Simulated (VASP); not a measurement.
# YHg (Pm-3m) in VASP: notebook

The runs below take YHg through single point, with r2SCAN.

All numbers are computed with VASP 6.6.1; they aren't measurements. Logs are shortened: lines on timing, memory, paths and dates and some standing lists are left out, and cuts for length are marked.

## (1) The cell of the first run

Symmetry: Pm-3m, No. 221, cubic system. Conventional cell: a = 3.680 Å, b = 3.680 Å, c = 3.680 Å, α = 90.00°, β = 90.00°, γ = 90.00°. Y (site symmetry m-3m) has 8 Hg at 3.19 Å and 6 Y at 3.68 Å within 4.2 Å. Hg (site symmetry m-3m) has 8 Y at 3.19 Å and 6 Hg at 3.68 Å within 4.2 Å.

## (2) Single point, r2SCAN

File POSCAR:

```
YHg
1.0
    3.6800000000      0.0000000000      0.0000000000
    0.0000000000      3.6800000000      0.0000000000
    0.0000000000      0.0000000000      3.6800000000
Y Hg
1 1
Direct
    0.5000000000      0.5000000000      0.5000000000
    0.0000000000      0.0000000000      0.0000000000
```

File INCAR.step1:

```
ALGO     = Normal         # electronic algorithm
EDIFF    = 1E-4           # SCF threshold, eV
ENCUT    = 520            # plane-wave cutoff, eV
GGA      = PE             # functional
ISMEAR   = 0              # smearing method
LASPH    = T              # aspherical terms in the spheres
LCHARG   = F              # write CHGCAR
LREAL    = F              # projectors in reciprocal space
LWAVE    = T              # write WAVECAR
NBANDS   = 18             # bands
NELM     = 80             # most SCF steps
PREC     = Accurate       # precision mode
SIGMA    = 0.1            # smearing width, eV
```

File INCAR.step2:

```
ALGO     = Normal         # electronic algorithm
EDIFF    = 1E-6           # SCF threshold, eV
ENCUT    = 520            # plane-wave cutoff, eV
ISIF     = 2              # what is computed and relaxed
ISMEAR   = 0              # smearing method
ISTART   = 1            
LASPH    = T              # aspherical terms in the spheres
LCHARG   = F              # write CHGCAR
LMIXTAU  = T            
LREAL    = F              # projectors in reciprocal space
LWAVE    = F              # write WAVECAR
METAGGA  = R2SCAN         # meta-GGA
NBANDS   = 18             # bands
NELM     = 80             # most SCF steps
PREC     = Accurate       # precision mode
SIGMA    = 0.1            # smearing width, eV
```

File KPOINTS:

```
k-points
0
Gamma
  6 6 6
```

Potentials or basis: VASP PAW PBE potentials, release 64 (Y_sv, Hg).

Run with:

```sh
$ cat potpaw_PBE.64/Y_sv/POTCAR potpaw_PBE.64/Hg/POTCAR > POTCAR
$ cp INCAR.step1 INCAR
$ mpirun -np 1 vasp_std > vasp.out
$ cp INCAR.step2 INCAR
$ mpirun -np 1 vasp_std > vasp.out
```

OUTCAR:

```text
EDIFF = 1E-6
   ENCUT = 520
   ISIF = 2
   ISMEAR = 0
   ISTART = 1
   LASPH = T
   LREAL = F
   METAGGA = R2SCAN
   NELM = 80
   PREC = Accurate

 ion  position               nearest neighbor table
   1  0.500  0.500  0.500-   2 3.19   2 3.19   2 3.19   2 3.19   2 3.19   2 3.19   2 3.19   2 3.19

   2  0.000  0.000  0.000-   1 3.19   1 3.19   1 3.19   1 3.19   1 3.19   1 3.19   1 3.19   1 3.19

  LATTYP: Found a simple cubic cell.
 ALAT       =     3.6800000000

  Lattice vectors:

 A1 = (   3.6800000000,   0.0000000000,   0.0000000000)
 A2 = (   0.0000000000,   3.6800000000,   0.0000000000)
 A3 = (   0.0000000000,   0.0000000000,   3.6800000000)

Analysis of symmetry for initial positions (statically):
=====================================================================
 Subroutine PRICEL returns:
 Original cell was already a primitive cell.

 Routine SETGRP: Setting up the symmetry group for a
 simple cubic supercell.

 Subroutine GETGRP returns: Found 48 space group operations
[... 9 lines left out ...]

 Routine SETGRP: Setting up the symmetry group for a
 simple cubic supercell.

 Subroutine GETGRP returns: Found 48 space group operations
[... 11 lines left out ...]
                                     Primitive cell

  volume of cell :      49.8360

  direct lattice vectors                    reciprocal lattice vectors
     3.680000000  0.000000000  0.000000000     0.271739130  0.000000000  0.000000000
     0.000000000  3.680000000  0.000000000     0.000000000  0.271739130  0.000000000
     0.000000000  0.000000000  3.680000000     0.000000000  0.000000000  0.271739130

  length of vectors
     3.680000000  3.680000000  3.680000000     0.271739130  0.271739130  0.271739130

  position of ions in fractional coordinates (direct lattice)
[... 8 lines left out ...]
----------------------------------------------------------------------------------------

 KPOINTS: k-points

Automatic generation of k-mesh.
 Grid dimensions read from file:
 generate k-points for:    6    6    6

 Generating k-lattice:

  Cartesian coordinates                     Fractional coordinates (reciprocal lattice)
     0.045289855  0.000000000  0.000000000     0.166666667  0.000000000  0.000000000
     0.000000000  0.045289855  0.000000000     0.000000000  0.166666667  0.000000000
     0.000000000  0.000000000  0.045289855     0.000000000  0.000000000  0.166666667

  Length of vectors
     0.045289855  0.045289855  0.045289855

  Shift w.r.t. Gamma in fractional coordinates (k-lattice)
[... 44 lines left out ...]
   LASPH  =      T    aspherical Exc in radial PAW
   ENCUT  =  520.0 eV  38.22 Ry    6.18 a.u.   6.84  6.84  6.84*2*pi/ulx,y,z
   NELM   =     80;   NELMIN=  2; NELMDL=  0     # of ELM steps
   EDIFF  = 0.1E-05   stopping-criterion for ELM
   LREAL  =      F    real-space projection
   EDIFFG = 0.1E-04   stopping-criterion for IOM
   NSW    =      0    number of steps for IOM
   IBRION =     -1    ionic relax: 0-MD 1-quasi-New 2-CG
   NFREE  =      0    steps in history (QN), initial steepest desc. (CG)
   ISIF   =      2    stress and relaxation
   ISYM   =      2    0-nonsym 1-usesym 2-fastsym
   POTIM  = 0.5000    time-step for ionic-motion
   TEBEG  =    0.0;   TEEND  =   0.0 temperature during run
   PSTRESS=    0.0 pullay stress
   NELECT =      23.0000    total number of electrons
   NUPDOWN=      -1.0000    fix difference up-down
   EMIN   =  10.00;   EMAX   =-10.00  energy-range for DOS
   EFERMI =   0.00;   METHOD = LEGACY
   ISMEAR =     0;   SIGMA  =   0.10  broadening in eV -4-tet -1-fermi 0-gaus
   EFERMI_NEDOS =   21; number of points for ismear=-14 and -15
   IALGO  =     38    algorithm
   IMIX   =      4    mixing-type and parameters
     AMIX     =   0.40;   BMIX     =  1.00
     AMIX_MAG =   1.60;   BMIX_MAG =  1.00
  volume/ion in A,a.u.               =      24.92       168.16
  Fermi-wavevector in a.u.,A,eV,Ry     =   1.265133  2.390755 21.776972  1.600562
  Thomas-Fermi vector in A             =   2.398402
   LORBIT       =      0    0 simple, 1 ext, 2 COOP (PROOUT), +10 PAW based schemes
   METAGGA = R2SCAN    functional components
   LHFCALC =     F    Hartree Fock is set to
   AEXX    =    0.0000 exact exchange contribution
   IVDW    =     0    specifies the selected vdW correction
   LEPSILON=     F    determine dielectric tensor
   LRPA    =     F    only Hartree local field effects (RPA)
 non-spin polarized calculation
 Gauss-broadening in eV      SIGMA  =   0.10
  energy-cutoff  :      520.00
  volume of cell :       49.84
 maximum number of plane-waves:      1376
 NGX is ok and might be reduce to    28
   NGX = 13   NGY = 13   NGZ = 13

 number of electron      23.0000002 magnetization

 Free energy of the ion-electron system (eV)
  ---------------------------------------------------
  ext. energy  EPLUGINS =         0.00000000
  ---------------------------------------------------
  free energy    TOTEN  =       -70.86055944 eV

  energy without entropy =      -70.84966104  energy(sigma->0) =      -70.85511024

 E-fermi :   4.2424     XC(G=0): -11.3944

 val. band max:        4.1635805191   @ k =   0.1667   0.1667   0.0000
 cond. band min:       4.2667860181   @ k =   0.1667   0.1667   0.0000
 fundamental gap:      0.1032054991
 Fermi energy:         4.2424301846

 k-point     1 :       0.0000    0.0000    0.0000
  band No.  band energies     occupation
      1     -40.7294      2.00000
      2     -19.9467      2.00000
      3     -19.9467      2.00000
      4     -19.9467      2.00000
      5      -4.3794      2.00000
      6      -4.1505      2.00000
[... 397 lines left out ...]
      5      -3.8758      2.00000
      6      -3.8758      2.00000
[... 10 lines left out ...]
     17       9.7977      0.00000
     18       9.7977      0.00000

------------------------ aborting loop because EDIFF is reached ----------------------------------------

  FORCE on cell =-STRESS in cart. coord.  units (eV):
  Direction    XX          YY          ZZ          XY          YZ          ZX
  --------------------------------------------------------------------------------------
  -------------------------------------------------------------------------------------
  Total        0.4900229      0.4900229      0.4900229      0.0000000     -0.0000000     -0.0000000
  in kB       15.7537338     15.7537338     15.7537338      0.0000000     -0.0000000     -0.0000000
  external PRESSURE =      15.7537338 kB  Pullay stress =       0.0000000 kB

 VOLUME and BASIS-vectors are now :
 -----------------------------------------------------------------------------
  energy-cutoff  :      520.00
  volume of cell :       49.84
      direct lattice vectors                 reciprocal lattice vectors
     3.680000000  0.000000000  0.000000000     0.271739130  0.000000000  0.000000000
     0.000000000  3.680000000  0.000000000     0.000000000  0.271739130  0.000000000
     0.000000000  0.000000000  3.680000000     0.000000000  0.000000000  0.271739130

 POSITION                                       TOTAL-FORCE (eV/Angst)
 -----------------------------------------------------------------------------------
      1.84000      1.84000      1.84000         0.000000      0.000000      0.000000
      0.00000      0.00000      0.00000         0.000000      0.000000      0.000000
 -----------------------------------------------------------------------------------
    total drift:                                0.000000      0.000000      0.000000

  FREE ENERGIE OF THE ION-ELECTRON SYSTEM (eV)
  ---------------------------------------------------
  free  energy   TOTEN  =       -70.8605594439 eV

  energy  without entropy=      -70.8496610355  energy(sigma->0) =      -70.85511024
```

OUTCAR.step1:

```text
EDIFF = 1E-4
   ENCUT = 520
   GGA = PE
   ISMEAR = 0
   LASPH = T
[... 635 lines left out ...]
 -----------------------------------------------------------------------------------
      1.84000      1.84000      1.84000         0.000000      0.000000      0.000000
      0.00000      0.00000      0.00000         0.000000      0.000000      0.000000
 -----------------------------------------------------------------------------------
    total drift:                               -0.000000      0.000000      0.000000

  FREE ENERGIE OF THE ION-ELECTRON SYSTEM (eV)
  ---------------------------------------------------
  free  energy   TOTEN  =        -7.6586519219 eV

  energy  without entropy=       -7.6462397119  energy(sigma->0) =       -7.65244582
```

OSZICAR.step1:

```text
N       E                     dE             d eps       ncg     rms          rms(c)
DAV:   1     0.134626325152E+03    0.13463E+03   -0.11781E+04   728   0.122E+03
DAV:   2    -0.193136242886E+01   -0.13656E+03   -0.13246E+03   770   0.301E+02
DAV:   3    -0.793430904780E+01   -0.60029E+01   -0.59615E+01  1122   0.524E+01
DAV:   4    -0.809724518261E+01   -0.16294E+00   -0.16272E+00   896   0.596E+00
DAV:   5    -0.809892944102E+01   -0.16843E-02   -0.16836E-02   942   0.548E-01    0.292E+01
DAV:   6    -0.773122653303E+01    0.36770E+00   -0.63792E-01   798   0.714E+00    0.180E+01
DAV:   7    -0.766506142774E+01    0.66165E-01   -0.49598E-01   822   0.455E+00    0.260E+00
DAV:   8    -0.765987277813E+01    0.51886E-02   -0.36248E-02   784   0.133E+00    0.471E-01
DAV:   9    -0.765866237430E+01    0.12104E-02   -0.80547E-03   864   0.631E-01    0.121E-01
DAV:  10    -0.765865192192E+01    0.10452E-04   -0.32334E-04   810   0.107E-01
   1 F= -.76586519E+01 E0= -.76524458E+01  d E =-.124122E-01
```

Wall time 80 s (1 thread of Intel Xeon Platinum 8488C (Sapphire Rapids), shared host); peak memory 0.19 GiB.

Results:

```
Free energy            : -70.8606 eV
Pressure               : 1.6 GPa
Band gap on the k mesh : zero (an odd number of electrons rules out a gap without spin polarisation)
```

Caveat: the PAW data sets were made with another functional, which shifts forces and pressure a little; spin-orbit coupling is left out, which moves the levels of the heavy elements.

## (3) Single point, r2SCAN (22.37 Å³/atom)

This run uses another cell than the first one, of 22.37 Å³/atom.

File POSCAR:

```
YHg
1.0
    3.5501506058      0.0000000000      0.0000000000
    0.0000000000      3.5501506058      0.0000000000
    0.0000000000      0.0000000000      3.5501506058
Y Hg
1 1
Direct
    0.5000000000      0.5000000000      0.5000000000
    0.0000000000      0.0000000000      0.0000000000
```

File INCAR.step1:

```
PREC = Accurate ; ENCUT = 520
ISMEAR = 0 ; SIGMA = 0.1
LREAL = F ; LASPH = T
NELM = 100 ; NBANDS = 18
GGA = PE ; ALGO = Normal
EDIFF = 1E-4 ; LWAVE = T
LCHARG = F
```

File INCAR.step2:

```
PREC = Accurate ; ENCUT = 520
EDIFF = 1E-6 ; ISMEAR = 0
SIGMA = 0.1 ; LREAL = F
LASPH = T ; NELM = 100
ALGO = Normal ; ISIF = 2
LWAVE = F ; LCHARG = T
METAGGA = R2SCAN ; LMIXTAU = T
LELF = T ; LVHAR = T
NBANDS = 18 ; ISTART = 1
```

File KPOINTS:

```
Automatic mesh
0
Gamma
  12 12 12
```

Potentials or basis: VASP PAW PBE potentials, release 64 (Y_sv, Hg).

Run with:

```sh
$ cat potpaw_PBE.64/Y_sv/POTCAR potpaw_PBE.64/Hg/POTCAR > POTCAR
$ cp INCAR.step1 INCAR
$ mpirun -np 1 vasp_std > vasp.out
$ cp INCAR.step2 INCAR
$ mpirun -np 1 vasp_std > vasp.out
```

Run time: 3.6 min. Hardware: 1 thread of Intel Xeon Platinum 8488C (Sapphire Rapids), shared host; peak memory 0.23 GiB.

It converged, with:

```yaml
Free_energy: -70.6481 eV
Pressure: 12.6 GPa
Band_gap_on_the_k_mesh: zero (an odd number of electrons rules out a gap without spin polarisation)
```

Levels at points of the mesh, in eV from the Fermi level:
```tsv
k point	band 10	band 11	band 12	band 13	band 14	band 15
(0.00, 0.00, 0.00)	-7.94	0.38	0.38	4.46	4.46	4.46
(0.50, 0.00, 0.00)	-5.50	-4.11	-0.01	1.07	1.07	4.13
(0.50, 0.50, 0.00)	-5.08	-0.78	-0.78	0.85	3.37	3.37
(0.50, 0.50, 0.50)	-2.61	-2.61	-2.61	-1.93	5.68	5.68
```

Caveat: the cell stands under pressure; the PAW data sets were made with another functional, which shifts forces and pressure a little; spin-orbit coupling is left out, which moves the levels of the heavy elements.

## (4) Single point, r2SCAN (23.13 Å³/atom)

This run uses another cell than the first one, of 23.13 Å³/atom.

File POSCAR:

```
YHg
1.0
    3.5900432774      0.0000000000      0.0000000000
    0.0000000000      3.5900432774      0.0000000000
    0.0000000000      0.0000000000      3.5900432774
Y Hg
1 1
Direct
    0.5000000000      0.5000000000      0.5000000000
    0.0000000000      0.0000000000      0.0000000000
```

File INCAR.step1:

```
SYSTEM = YHg
PREC = Accurate
ENCUT = 520
ISMEAR = 0
SIGMA = 0.1
LREAL = .False.
LASPH = .True.
NELM = 100
NBANDS = 18
GGA = PE
ALGO = Normal
EDIFF = 1E-4
LWAVE = .True.
LCHARG = .False.
```

File INCAR.step2:

```
SYSTEM = YHg
PREC = Accurate
ENCUT = 520
EDIFF = 1E-7
ISMEAR = 0
SIGMA = 0.1
LREAL = .False.
LASPH = .True.
NELM = 100
ALGO = Normal
ISIF = 2
LWAVE = .False.
LCHARG = .False.
METAGGA = R2SCAN
LMIXTAU = .True.
NBANDS = 18
ISTART = 1
```

File KPOINTS:

```
Automatic mesh
0
Gamma
  12 12 12
  0 0 0
```

Run with:

```sh
$ cat potpaw_PBE.64/Y_sv/POTCAR potpaw_PBE.64/Hg/POTCAR > POTCAR
$ cp INCAR.step1 INCAR
$ mpirun -np 1 vasp_std > vasp.out
$ cp INCAR.step2 INCAR
$ mpirun -np 1 vasp_std > vasp.out
```

It took 3.2 min on 1 thread of Intel Xeon Platinum 8488C (Sapphire Rapids), shared host; peak memory 0.23 GiB.

The run converged. Its results:

```
Free energy            : -70.7495 eV
Pressure               : 8.6 GPa
Band gap on the k mesh : zero (an odd number of electrons rules out a gap without spin polarisation)
```

Levels at points of the mesh, in eV from the Fermi level:
| k point | band 8 | band 9 | band 10 | band 11 | band 12 | band 13 | band 14 | band 15 | band 16 | band 17 |
| --- | --- | --- | --- | --- | --- | --- | --- | --- | --- | --- |
| (0.00, 0.00, 0.00) | -7.84 | -7.84 | -7.84 | 0.38 | 0.38 | 4.32 | 4.32 | 4.32 | 4.81 | 4.81 |
| (0.50, 0.00, 0.00) | -7.97 | -7.76 | -5.47 | -4.02 | 0.06 | 1.08 | 1.08 | 4.02 | 5.43 | 9.76 |
| (0.50, 0.50, 0.00) | -8.17 | -7.35 | -5.01 | -0.78 | -0.78 | 0.80 | 3.26 | 3.26 | 5.34 | 6.30 |
| (0.50, 0.50, 0.50) | -7.33 | -7.33 | -2.48 | -2.48 | -2.48 | -1.98 | 5.49 | 5.49 | 6.22 | 6.22 |

Caveat: the cell stands under pressure; the PAW data sets were made with another functional, which shifts forces and pressure a little; spin-orbit coupling is left out, which moves the levels of the heavy elements.

## (5) The runs side by side

```tsv
cell	k mesh	gap on the mesh (eV)	pressure (GPa)
a = 3.680 Å, 2 atoms	6 × 6 × 6	none	1.6
a = 3.550 Å, 2 atoms	12 × 12 × 12	none	12.6
a = 3.590 Å, 2 atoms	12 × 12 × 12	none	8.6
```

Alike in all rows: task single point; level r2SCAN; potentials or basis VASP PAW PBE potentials, release 64 (Y_sv, Hg); no spin polarisation; cutoff (eV) 520; smearing gaussian 0.1 eV.

Caveats: the PAW data sets were made with another functional, which shifts forces and pressure a little; spin-orbit coupling is left out, which moves the levels of the heavy elements; the cell stands under pressure (at least some runs).

Absolute energies hang on the potentials; compare differences alone.
